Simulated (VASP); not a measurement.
ZnN2O6, 36 atoms in the cell. The structure is cubic, space group Pa-3 (No. 205). Conventional cell: a = 7.484 Å, b = 7.484 Å, c = 7.484 Å, α = 90.00°, β = 90.00°, γ = 90.00°. Zn (site symmetry -3) has 6 O at 2.11 Å as nearest neighbours. N (site symmetry 3) is surrounded by 3 O at 1.26 Å. O (site symmetry 1) has 1 N at 1.26 Å as nearest neighbours. The cell comes from a database or a generator and needn't be the stable form of this composition.

* Program: VASP 6.6.1
* Task: single point
* Functional: PBE
* Potentials or basis: VASP PAW PBE potentials, release 64 (Zn, N, O)
* Cutoff: 520 eV
* k mesh: 2 × 2 × 2
* Occupations: gaussian, width 0.1 eV
* Spin: no spin polarisation
* Dipole correction: no
* Further INCAR settings: LREAL = Auto; ALGO = Fast; EDIFF = 1e-07; NBANDS = 140

Potentials or basis: VASP PAW PBE potentials, release 64 (Zn, N, O).

Run with:

```console
$ cat potpaw_PBE.64/Zn/POTCAR potpaw_PBE.64/N/POTCAR potpaw_PBE.64/O/POTCAR > POTCAR
$ mpirun -np 1 vasp_std > vasp.out
```

Hardware: 1 thread of Intel(R) Xeon(R) Platinum 8175M CPU @ 2.50GHz (Skylake/Cascade Lake) (shared host).

Task: Estimate the wall time of this run.

Result: It took 14 min on 1 thread of Intel(R) Xeon(R) Platinum 8175M CPU @ 2.50GHz (Skylake/Cascade Lake) (shared host), peak memory 0.49 GiB. Counts: scf iterations 18, k points 4.
